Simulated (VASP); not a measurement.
Set up this calculation in VASP 6.6.1, as the native input.

```yaml
Task: single point
Functional: PBEsol
Potentials_or_basis: VASP PAW PBE potentials, release 64 (Hf_pv, Ni)
Cutoff: 520 eV
k_mesh: 14 × 14 × 10
Occupations: gaussian, width 0.1 eV
Spin: no spin polarisation
Dipole_correction: no
Further_INCAR_settings: ALGO = Normal; EDIFF = 1e-07; NBANDS = 28
```

The structure of HfNi lies in POSCAR:

```
HfNi
1.0
    1.6062604271     -4.8640251266      0.0000000000
    1.6062604271      4.8640251266      0.0000000000
    0.0000000000      0.0000000000      4.0232097183
Hf Ni
2 2
Direct
    0.8601640279      0.1398359721      0.7500000000
    0.1398359721      0.8601640279      0.2500000000
    0.5836654014      0.4163345986      0.7500000000
    0.4163345986      0.5836654014      0.2500000000
```

One way to write it, as run:

INCAR

```
SYSTEM = HfNi
PREC = Accurate ; ENCUT = 520
EDIFF = 1E-7 ; ISMEAR = 0
SIGMA = 0.1 ; LREAL = .False.
LASPH = .True. ; NELM = 100
ALGO = Normal ; ISIF = 2
LWAVE = .False. ; LCHARG = .False.
GGA = PS ; NBANDS = 28
```

KPOINTS

```
Automatic mesh
0
Gamma
  14 14 10
  0 0 0
```

Potentials or basis: VASP PAW PBE potentials, release 64 (Hf_pv, Ni).

Command:

```console
$ cat potpaw_PBE.64/Hf_pv/POTCAR potpaw_PBE.64/Ni/POTCAR > POTCAR
$ mpirun -np 1 vasp_std > vasp.out
```

It gave:

| Quantity | Value |
| --- | --- |
| Pressure | -0.9 GPa |
| Largest force | 0.033 eV/Å |
| Band gap on the k mesh | zero (bands 20 and 21 overlap by 1.00 eV) |

Caveat: the PAW data sets were made with another functional, which shifts forces and pressure a little; spin-orbit coupling is left out, which moves the levels of the heavy elements.

Run time: 8.6 min on 1 thread of Intel(R) Xeon(R) 6975P-C (Granite Rapids), with other jobs on the host, peak memory 0.62 GiB.
